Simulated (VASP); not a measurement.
# BaSn5 (P6/mmm) in VASP: relaxation of cell and atoms with PBEsol

Aim: the relaxation of cell and atoms of BaSn5 with PBEsol.

Everything below comes from runs of VASP 6.6.1. Logs are shortened: lines on timing, memory, paths and dates and some standing lists are left out, and cuts for length are marked.

**1. The cell of the first run**

It takes space group P6/mmm (No. 191, hexagonal). The conventional cell has a = 5.437 Å, b = 5.437 Å, c = 7.226 Å, α = 90.00°, β = 90.00°, γ = 120.00°. Within 4.7 Å of Ba (site symmetry 6/mmm) lie 14 Sn at 3.61 to 3.78 Å. Sn (site symmetry 3m) has 7 Sn at 3.00 to 3.48 Å and 3 Ba at 3.78 Å within 3.9 Å. Sn (site symmetry 6/mmm) has 12 Sn at 3.48 Å and 2 Ba at 3.61 Å within 4.6 Å.

**2. Relaxation of cell and atoms, PBEsol**

INCAR reads:

```
PREC = Accurate
ENCUT = 600
EDIFF = 1E-6
ISMEAR = 0
SIGMA = 0.1
LREAL = False
LASPH = True
NELM = 100
ALGO = Normal
ISIF = 3
LWAVE = False
LCHARG = False
GGA = PS
IBRION = 2
NSW = 70
EDIFFG = -0.005
```

KPOINTS reads:

```
regular mesh
0
Gamma
  9 9 6
```

POSCAR reads:

```
BaSn5
1.0
    5.4371589797      0.0000000000      0.0000000000
   -2.7185794899      4.7087178009      0.0000000000
    0.0000000000      0.0000000000      7.2257606451
Ba Sn
1 5
Direct
    0.0000000000      0.0000000000      0.5000000000
    0.6666666667      0.3333333333      0.7925826104
    0.0000000000      0.0000000000      0.0000000000
    0.6666666667      0.3333333333      0.2074173896
    0.3333333333      0.6666666667      0.2074173896
    0.3333333333      0.6666666667      0.7925826104
```

Potentials or basis: VASP PAW PBE potentials, release 64 (Ba_sv, Sn_d).

Command:

```console
$ cat potpaw_PBE.64/Ba_sv/POTCAR potpaw_PBE.64/Sn_d/POTCAR > POTCAR
$ mpirun -np 1 vasp_std > vasp.out
```

OUTCAR:

```text
PREC = Accurate
   ENCUT = 600
   EDIFF = 1E-6
   ISMEAR = 0
   LREAL = False
   LASPH = True
   NELM = 100
   ISIF = 3
   GGA = PS
   IBRION = 2
   NSW = 70
   EDIFFG = -0.005

 ion  position               nearest neighbor table
   1  0.000  0.000  0.500-   3 3.61   3 3.61   4 3.78   5 3.78   6 3.78   2 3.78   2 3.78   4 3.78
                             5 3.78   6 3.78   2 3.78   4 3.78   5 3.78   6 3.78
   2  0.667  0.333  0.793-   4 3.00   6 3.14   6 3.14   6 3.14   3 3.48   3 3.48   3 3.48   1 3.78
                             1 3.78   1 3.78
   3  0.000  0.000  0.000-   2 3.48   4 3.48   5 3.48   6 3.48   2 3.48   4 3.48   5 3.48   6 3.48
                             2 3.48   4 3.48   5 3.48   6 3.48   1 3.61   1 3.61
   4  0.667  0.333  0.207-   2 3.00   5 3.14   5 3.14   5 3.14   3 3.48   3 3.48   3 3.48   1 3.78
                             1 3.78   1 3.78
   5  0.333  0.667  0.207-   6 3.00   4 3.14   4 3.14   4 3.14   3 3.48   3 3.48   3 3.48   1 3.78
                             1 3.78   1 3.78
   6  0.333  0.667  0.793-   5 3.00   2 3.14   2 3.14   2 3.14   3 3.48   3 3.48   3 3.48   1 3.78
                             1 3.78   1 3.78

  LATTYP: Found a hexagonal cell.
 ALAT       =     5.4371589797
 C/A-ratio  =     1.3289588684

  Lattice vectors:

 A1 = (   5.4371589797,   0.0000000000,   0.0000000000)
 A2 = (  -2.7185794899,   4.7087178009,   0.0000000000)
 A3 = (   0.0000000000,   0.0000000000,   7.2257606451)

Analysis of symmetry for initial positions (statically):
=====================================================================
 Subroutine PRICEL returns:
 Original cell was already a primitive cell.

 Routine SETGRP: Setting up the symmetry group for a
 hexagonal supercell.

 Subroutine GETGRP returns: Found 24 space group operations
 (whereof 24 operations were pure point group operations)
 out of a pool of 24 trial point group operations.

The static configuration has the point symmetry D_6h.

Analysis of symmetry for dynamics (positions and initial velocities):
=====================================================================
 Subroutine PRICEL returns:
 Original cell was already a primitive cell.

 Routine SETGRP: Setting up the symmetry group for a
 hexagonal supercell.

 Subroutine GETGRP returns: Found 24 space group operations
 (whereof 24 operations were pure point group operations)
 out of a pool of 24 trial point group operations.

The dynamic configuration has the point symmetry D_6h.

 Subroutine INISYM returns: Found 24 space group operations
 (whereof 24 operations are pure point group operations),
 and found     1 'primitive' translations

----------------------------------------------------------------------------------------

                                     Primitive cell
[... 100 lines left out ...]
   LREAL  =      F    real-space projection
   EDIFFG = -.5E-02   stopping-criterion for IOM
   NSW    =     70    number of steps for IOM
   IBRION =      2    ionic relax: 0-MD 1-quasi-New 2-CG
   NFREE  =      1    steps in history (QN), initial steepest desc. (CG)
   ISIF   =      3    stress and relaxation
   ISYM   =      2    0-nonsym 1-usesym 2-fastsym
   POTIM  = 0.5000    time-step for ionic-motion
   TEBEG  =    0.0;   TEEND  =   0.0 temperature during run
   PSTRESS=    0.0 pullay stress
   NELECT =      80.0000    total number of electrons
   NUPDOWN=      -1.0000    fix difference up-down
   EMIN   =  10.00;   EMAX   =-10.00  energy-range for DOS
   EFERMI =   0.00;   METHOD = LEGACY
   ISMEAR =     0;   SIGMA  =   0.10  broadening in eV -4-tet -1-fermi 0-gaus
   EFERMI_NEDOS =   21; number of points for ismear=-14 and -15
   IALGO  =     38    algorithm
   IMIX   =      4    mixing-type and parameters
     AMIX     =   0.40;   BMIX     =  1.00
     AMIX_MAG =   1.60;   BMIX_MAG =  1.00
  volume/ion in A,a.u.               =      30.83       208.07
  Fermi-wavevector in a.u.,A,eV,Ry     =   1.237995  2.339471 20.852704  1.532631
  Thomas-Fermi vector in A             =   2.372538
   LORBIT       =      0    0 simple, 1 ext, 2 COOP (PROOUT), +10 PAW based schemes
   GGA     = PS    functional components
   LHFCALC =     F    Hartree Fock is set to
   AEXX    =    0.0000 exact exchange contribution
   IVDW    =     0    specifies the selected vdW correction
   LEPSILON=     F    determine dielectric tensor
   LRPA    =     F    only Hartree local field effects (RPA)
 conjugate gradient relaxation of ions
 non-spin polarized calculation
 Gauss-broadening in eV      SIGMA  =   0.10
  energy-cutoff  :      600.00
  volume of cell :      184.99
 maximum number of plane-waves:      6207
 NGX is ok and might be reduce to    48
   NGX = 21   NGY = 21   NGZ = 29

--------------------------------------- Ionic step        1  -------------------------------------------

 number of electron      80.0000018 magnetization

 Free energy of the ion-electron system (eV)
  ---------------------------------------------------
  ext. energy  EPLUGINS =         0.00000000
  ---------------------------------------------------
  free energy    TOTEN  =       -25.48559083 eV

  energy without entropy =      -25.47711292  energy(sigma->0) =      -25.48135187

 E-fermi :   6.3261     XC(G=0):  -9.9033

 val. band max:        6.3141522058   @ k =   0.3333   0.1111   0.5000
 cond. band min:       6.3462653972   @ k =   0.1111   0.1111   0.0000
 fundamental gap:      0.0321131914
 Fermi energy:         6.3260953393

 k-point     1 :       0.0000    0.0000    0.0000
  band No.  band energies     occupation
      1     -21.8593      2.00000
      2     -15.0778      2.00000
      3     -15.0476      2.00000
      4     -15.0476      2.00000
      5     -14.9898      2.00000
      6     -14.9898      2.00000
[... 1328 lines left out ...]
  FREE ENERGIE OF THE ION-ELECTRON SYSTEM (eV)
  ---------------------------------------------------
  free  energy   TOTEN  =       -25.5534258802 eV

  energy  without entropy=      -25.5448191037  energy(sigma->0) =      -25.54912249

[... ionic steps 4 to 8 ...]

--------------------------------------- Ionic step        9  -------------------------------------------

 number of electron      80.0000006 magnetization

------------------------ aborting loop because EDIFF is reached ----------------------------------------
[... 75 lines left out ...]
--------------------------------------- Ionic step       11  -------------------------------------------

 number of electron      80.0000007 magnetization

 Free energy of the ion-electron system (eV)
  ---------------------------------------------------
  ext. energy  EPLUGINS =         0.00000000
  ---------------------------------------------------
  free energy    TOTEN  =       -25.55508226 eV

  energy without entropy =      -25.54679350  energy(sigma->0) =      -25.55093788

 E-fermi :   6.8726     XC(G=0): -10.1509

 val. band max:        6.8588664953   @ k =   0.1111   0.1111   0.0000
 cond. band min:       6.8977296756   @ k =   0.3333   0.1111   0.5000
 fundamental gap:      0.0388631803
 Fermi energy:         6.8726297080

 k-point     1 :       0.0000    0.0000    0.0000
  band No.  band energies     occupation
      1     -21.2016      2.00000
      2     -14.5876      2.00000
      3     -14.5376      2.00000
      4     -14.5376      2.00000
      5     -14.4821      2.00000
      6     -14.4821      2.00000
[... 1248 lines left out ...]
  FREE ENERGIE OF THE ION-ELECTRON SYSTEM (eV)
  ---------------------------------------------------
  free  energy   TOTEN  =       -25.5550822555 eV

  energy  without entropy=      -25.5467934988  energy(sigma->0) =      -25.55093788

 reached required accuracy - stopping structural energy minimisation
```

Wall time 26 min (1 thread of Intel Xeon 6975P-C (Granite Rapids), shared host); peak memory 0.65 GiB.

Results:

```
Free energy                           : -25.5551 eV
Relaxed volume                        : 29.21 Å³/atom
Relaxed cell                          : a = 5.345 Å, b = 5.345 Å, c = 7.084 Å, α = 90.00°, β = 90.00°, γ = 120.00°
Space group after relaxing (to 0.1 Å) : P6/mmm (No. 191)
Energy gained by relaxing             : 11.6 meV/atom
Ionic steps                           : 11
Pressure after relaxing               : 0.0 GPa
Band gap on the k mesh                : zero (bands 40 and 41 overlap by 2.44 eV)
```

Step by step:
```
step  energy change (eV)  largest force (eV/Å)  pressure (GPa)  volume (Å³)
   1              0.0000                0.1040           -2.24       184.99
   2             -0.0632                0.1081            0.64       173.67
   3             -0.0678                0.0605           -0.01       175.90
   4             -0.0678                0.0566           -0.07       176.08
   5             -0.0684                0.0371           -0.08       175.96
   6             -0.0689                0.0020           -0.05       175.69
   7             -0.0693                0.0017           -0.01       175.43
   8             -0.0695                0.0067            0.04       175.08
   9             -0.0695                0.0076            0.04       175.11
  10             -0.0695                0.0072            0.04       175.13
  11             -0.0695                0.0011           -0.01       175.28
```

Final structure:
```
Ba Sn
1.0
     5.34522    0.00000    0.00000
    -2.67261    4.62910    0.00000
     0.00000    0.00000    7.08369
Ba Sn
1 5
Direct
  0.00000 0.00000 0.50000
  0.66667 0.33333 0.79127
  0.00000 0.00000 0.00000
  0.66667 0.33333 0.20873
  0.33333 0.66667 0.20873
  0.33333 0.66667 0.79127
```

Levels at points of the mesh, in eV from the Fermi level:
| k point | band 36 | band 37 | band 38 | band 39 | band 40 | band 41 | band 42 | band 43 | band 44 | band 45 |
| --- | --- | --- | --- | --- | --- | --- | --- | --- | --- | --- |
| (0.00, 0.00, 0.00) | -2.78 | -2.78 | -1.77 | -1.77 | -0.85 | -0.85 | 0.08 | 0.41 | 0.41 | 0.59 |
| (0.00, 0.00, 0.50) | -2.37 | -2.06 | -2.06 | -1.75 | -1.70 | -1.70 | -1.54 | 0.92 | 1.84 | 1.84 |

Caveat: the PAW data sets were made with another functional, which shifts forces and pressure a little; spin-orbit coupling is left out, which moves the levels of the heavy elements.

The gap in the log of VASP goes by the Fermi energy; the results here count the filled bands.